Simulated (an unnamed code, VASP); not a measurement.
# MnS: VASP beside the unnamed code

Wanted: the spread between two codes on one cell, functional and k mesh. The start cell is built, not measured: As first built, before any earlier steps moved the atoms: it takes the MnSe structure with some of its atoms replaced by other elements, volume scaled by an estimate. The cell comes out of the VASP series on this material, whose earlier steps may have relaxed, scaled or displaced it; both programs get it as it stands.

Method: plane waves, with VASP 6.6.1 beside it; relaxation of cell and atoms at PBE, in the unnamed code.

## (1) The structure

It takes space group Fm-3m (No. 225, cubic). The conventional cell has a = 5.109 Å, b = 5.109 Å, c = 5.109 Å, α = 90.00°, β = 90.00°, γ = 90.00°. Nearest to Mn lie 6 S at 2.55 Å. Nearest to S lie 6 Mn at 2.55 Å. As first built, before any earlier steps moved the atoms: sites of the MnSe structure (space group 225) filled with other elements, volume scaled by an estimate. Farther neighbours and most contacts between anions are not listed.

As a file:

```
Mn S
1.0
     0.00000    2.55446    2.55446
     2.55446    0.00000    2.55446
     2.55446    2.55446    0.00000
Mn S
1 1
Direct
  0.00000 0.00000 0.00000
  0.50000 0.50000 0.50000
```

## (2) VASP: relaxation of cell and atoms, PBE

The relaxed volume is the usual yardstick between codes: its relative difference is about their pressure difference at one cell divided by the bulk modulus.

Lines of VASP's logs that name or quote its potential files are left out.

INCAR

```
SYSTEM = MnS
PREC = Accurate
ENCUT = 400
EDIFF = 1E-06
NELM = 100
ISMEAR = -1
SIGMA = 0.05
LREAL = .FALSE.
ALGO = Normal
GGA = PE
NBANDS = 16
ISPIN = 2
MAGMOM = 4 0
LMAXMIX = 4
LORBIT = 11
LWAVE = .FALSE.
LCHARG = .FALSE.
KPAR = 4
IBRION = 2
NSW = 60
ISIF = 3
EDIFFG = -0.01
```

POSCAR

```
MnS
1.0
    0.0000000000      2.5544641168      2.5544641168
    2.5544641168      0.0000000000      2.5544641168
    2.5544641168      2.5544641168      0.0000000000
Mn S
1 1
Direct
    0.0000000000      0.0000000000      0.0000000000
    0.5000000000      0.5000000000      0.5000000000
```

KPOINTS

```
Automatic mesh
0
Gamma
8 8 8
0 0 0
```

The projector-augmented-wave data sets are Mn_pv and S (PBE family, release 64).

The run is started by

```
mpirun -np 4 vasp_std
```

Numbers of over 12 decimals in the logs are rounded to 6 here.

Output:

```text
[banner, memory and clock lines left out]
running    4 mpi-ranks, on    1 nodes
 distrk:  each k-point on    1 cores,    4 groups
 distr:  one band on    1 cores,    1 groups

 POSCAR found type information on POSCAR MnS
 POSCAR found :  2 types and       2 ions
 LDA part: xc-table for (Slater+PW92), standard interpolation
 POSCAR, INCAR and KPOINTS ok, starting setup
 FFT: planning ... GRIDC
 FFT: planning ... GRID_SOFT
 FFT: planning ... GRID
 WAVECAR not read
 entering main loop
       N       E                     dE             d eps       ncg     rms          rms(c)
DAV:   1     0.124023687125E+03    0.12402E+03   -0.93742E+03  1880   0.103E+03
DAV:   2    -0.100645507509E+02   -0.13409E+03   -0.12743E+03  2168   0.297E+02
DAV:   3    -0.151669611044E+02   -0.51024E+01   -0.50713E+01  2216   0.651E+01
DAV:   4    -0.152247854661E+02   -0.57824E-01   -0.57818E-01  2248   0.714E+00
DAV:   5    -0.152259387354E+02   -0.11533E-02   -0.11533E-02  2176   0.102E+00    0.120E+01
DAV:   6    -0.141778249387E+02    0.10481E+01   -0.80929E+00  1920   0.354E+01    0.111E+01
DAV:   7    -0.140870837248E+02    0.90741E-01   -0.10245E+00  1872   0.153E+01    0.636E+00
DAV:   8    -0.140937049700E+02   -0.66212E-02   -0.40968E-02  2064   0.189E+00    0.361E+00
DAV:   9    -0.140855402764E+02    0.81647E-02   -0.23122E-02  2088   0.161E+00    0.656E-01
DAV:  10    -0.140887712723E+02   -0.32310E-02   -0.43904E-03  2008   0.686E-01    0.166E-01
DAV:  11    -0.140887008317E+02    0.70441E-04   -0.72231E-04  2072   0.200E-01    0.105E-01
DAV:  12    -0.140887381756E+02   -0.37344E-04   -0.12179E-04  1984   0.985E-02    0.728E-02
DAV:  13    -0.140887388949E+02   -0.71937E-06   -0.13086E-05  2048   0.463E-02    0.563E-02
DAV:  14    -0.140887495928E+02   -0.10698E-04   -0.98800E-06  1944   0.354E-02    0.102E-02
DAV:  15    -0.140887503496E+02   -0.75683E-06   -0.80304E-07  1448   0.731E-03
   1 F= -.14088750E+02 E0= -.14085247E+02  d E =-.140888E+02  mag=     4.5963
 curvature:   0.00 expect dE= 0.000E+00 dE for cont linesearch  0.000E+00
 trial: gam= 0.00000 g(F)=  0.770E-60 g(S)=  0.358E-04 ort = 0.000E+00 (trialstep = 0.100E+01)
 search vector abs. value=  0.358E-04
 bond charge predicted
       N       E                     dE             d eps       ncg     rms          rms(c)
DAV:   1    -0.140894696275E+02   -0.72003E-03   -0.10811E-02  1856   0.147E+00    0.268E-01
DAV:   2    -0.140888213424E+02    0.64829E-03   -0.25984E-03  1856   0.814E-01    0.242E-01
DAV:   3    -0.140887860735E+02    0.35269E-04   -0.11827E-04  1952   0.154E-01    0.575E-02
DAV:   4    -0.140887745532E+02    0.11520E-04   -0.51188E-05  2000   0.427E-02    0.306E-02
DAV:   5    -0.140887719867E+02    0.25665E-05   -0.74333E-06  2064   0.322E-02    0.197E-02
DAV:   6    -0.140887711939E+02    0.79279E-06   -0.89048E-07  1448   0.858E-03
   2 F= -.14088771E+02 E0= -.14085327E+02  d E =-.208443E-04  mag=     4.6004
 trial-energy change:   -0.000021  1 .order   -0.000017   -0.000036    0.000002
 step:   0.9457(harm=  0.9457)  dis= 0.00000  next Energy=   -14.088767 (dE=-0.169E-04)
 reached required accuracy - stopping structural energy minimisation
```

OUTCAR, selected parts (step 2):

```text
ion  position               nearest neighbor table
   1  0.000  0.000  0.000-   2 2.55   2 2.55   2 2.55   2 2.55   2 2.55   2 2.55
   2  0.500  0.500  0.500-   1 2.55   1 2.55   1 2.55   1 2.55   1 2.55   1 2.55

  LATTYP: Found a face centered cubic cell.
 ALAT       =     5.1089282336

 Subroutine GETGRP returns: Found 48 space group operations
 (whereof 48 operations were pure point group operations)

The static configuration has the point symmetry O_h .

 Found     29 irreducible k-points:

   k-points           NKPTS =     29   k-points in BZ     NKDIM =     29   number of bands    NBANDS=     16

   dimension x,y,z NGX =    24 NGY =   24 NGZ =   24
   dimension x,y,z NGXF=    48 NGYF=   48 NGZF=   48

   ENCUT  =  400.0 eV  29.40 Ry    5.42 a.u.   5.89  5.89  5.89*2*pi/ulx,y,z

   NELECT =      19.0000    total number of electrons

 k-points in reciprocal lattice and weights: Automatic mesh
   0.00000000  0.00000000  0.00000000       0.002
   0.12500000  0.00000000  0.00000000       0.016
   0.25000000  0.00000000  0.00000000       0.016
   0.37500000  0.00000000  0.00000000       0.016
   0.50000000  0.00000000  0.00000000       0.008
   0.12500000  0.12500000  0.00000000       0.012
   0.25000000  0.12500000  0.00000000       0.047
   0.37500000  0.12500000  0.00000000       0.047
   0.50000000  0.12500000  0.00000000       0.047
[...]
-0.37500000  0.50000000  0.12500000       0.023
  -0.25000000  0.50000000  0.25000000       0.012

 average (electrostatic) potential at core
       1 -67.9164       2 -84.8282

 E-fermi :   7.2680

 spin component 1
 k-point     1 :       0.0000    0.0000    0.0000
  band No.  band energies     occupation
    ...
      8       3.9801      1.00000
      9       3.9801      1.00000
     10       5.3403      1.00000
     11       5.3403      1.00000
     12       5.3403      1.00000
     13       9.4276      0.00000
     14      15.9983      0.00000
     15      15.9983      0.00000
     16      15.9983      0.00000

 k-point     2 :       0.1250    0.0000    0.0000
  band No.  band energies     occupation
    ...
      8       3.9744      1.00000
      9       3.9744      1.00000
     10       4.8449      1.00000
     11       5.9086      1.00000
     12       5.9086      1.00000
     13      10.3449      0.00000
     14      14.8703      0.00000
     15      15.8704      0.00000
     16      15.8704      0.00000

 k-point     3 :       0.2500    0.0000    0.0000
  band No.  band energies     occupation
    ...
      8       4.1711      1.00000
      9       4.1711      1.00000
     10       4.6917      1.00000
     11       6.8094      0.99990
     12       6.8094      0.99990
     13      11.1203      0.00000
     14      14.4989      0.00000
     15      14.5945      0.00000
     16      14.5945      0.00000

 k-point     4 :       0.3750    0.0000    0.0000
  band No.  band energies     occupation
    ...
      6       2.3717      1.00000
      7       2.3717      1.00000
      8       4.3826      1.00000
      9       4.3826      1.00000
     10       4.8024      1.00000
     11       7.5631      0.00272
     12       7.5631      0.00272
     13      10.5147      0.00000
     14      13.2558      0.00000
     15      13.2558      0.00000
    ...

 k-point     5 :       0.5000    0.0000    0.0000
  band No.  band energies     occupation
    ...
      6       2.2146      1.00000
      7       2.2146      1.00000
      8       4.4748      1.00000
      9       4.4749      1.00000
     10       4.8800      1.00000
     11       7.8819      0.00000
     12       7.8819      0.00000
     13      10.1385      0.00000
     14      12.7125      0.00000
     15      12.7126      0.00000
    ...

 k-point     6 :       0.1250    0.1250    0.0000
  band No.  band energies     occupation
    ...
      8       3.7905      1.00000
      9       4.0211      1.00000
     10       5.4283      1.00000
     11       5.4283      1.00000
     12       5.6340      1.00000
     13      10.7831      0.00000
     14      14.8243      0.00000
     15      15.5816      0.00000
     16      15.9046      0.00000

  Total       -0.0012781     -0.0012781     -0.0012781      0.0000000      0.0000000     -0.0000000
  in kB       -0.0613264     -0.0613264     -0.0613264      0.0000000      0.0000000     -0.0000000
  external PRESSURE =      -0.0613264 kB  Pullay stress =       0.0000000 kB

  energy-cutoff  :      400.00
  volume of cell :       33.39
      direct lattice vectors                 reciprocal lattice vectors
    -0.000000000  2.555835332  2.555835332    -0.195630757  0.195630757  0.195630757
     2.555835332  0.000000000  2.555835332     0.195630757 -0.195630757  0.195630757
     2.555835332  2.555835332 -0.000000000     0.195630757  0.195630757 -0.195630757

 POSITION                                       TOTAL-FORCE (eV/Angst)
 -----------------------------------------------------------------------------------
     -0.00000      2.55584      2.55584         0.000000     -0.000000     -0.000000
      2.55584      2.55584      2.55584         0.000000      0.000000      0.000000
 -----------------------------------------------------------------------------------
    total drift:                               -0.000000     -0.000000      0.000000

  FREE ENERGIE OF THE ION-ELECTRON SYSTEM (eV)
  ---------------------------------------------------
  free  energy   TOTEN  =       -14.0887711939 eV

  energy  without entropy=      -14.0818822605  energy(sigma->0) =      -14.08532673

 reached required accuracy - stopping structural energy minimisation

 total charge
# of ion       s       p       d       tot
------------------------------------------
    1        0.225   6.181   4.953  11.359
    2        1.328   2.412   0.000   3.740
--------------------------------------------------
tot          1.553   8.593   4.953  15.099

 magnetization (x)
# of ion       s       p       d       tot
------------------------------------------
    1        0.053   0.042   4.075   4.170
    2        0.028   0.070   0.000   0.098
--------------------------------------------------
tot          0.081   0.112   4.075   4.269

[... 6 further parts left out ...]
```

CONTCAR:

```
MnS
   1.00000000000000
    -0.0000000000000000    2.5558353322084986    2.5558353322084986
     2.5558353322084986    0.0000000000000000    2.5558353322084986
     2.5558353322084986    2.5558353322084986   -0.0000000000000000
  Mn              S
     1     1
Direct
     1.0000000000000000    0.0000000000000000    0.0000000000000000
     0.5000000000000000    0.5000000000000000    0.5000000000000000
```

Experiment finds antiferromagnetic order in this phase (below 150 K, arxiv:1108.4537), so this ferromagnetic run describes another state.

(Part 1 of 2 ends here.)

[Lines on the potential files, build, host, timing and source positions are cut from VASP's logs without a mark.]

[Logs are printed without paths, hosts, clocks, repeated set-up lines and the standing remarks that a program may print on its own settings, such as how far it seeks lower states.]

[Hosts, paths, dates, database ids (printed as entryN), source tags and the programs' standing remarks are cut or masked in the printed files.]
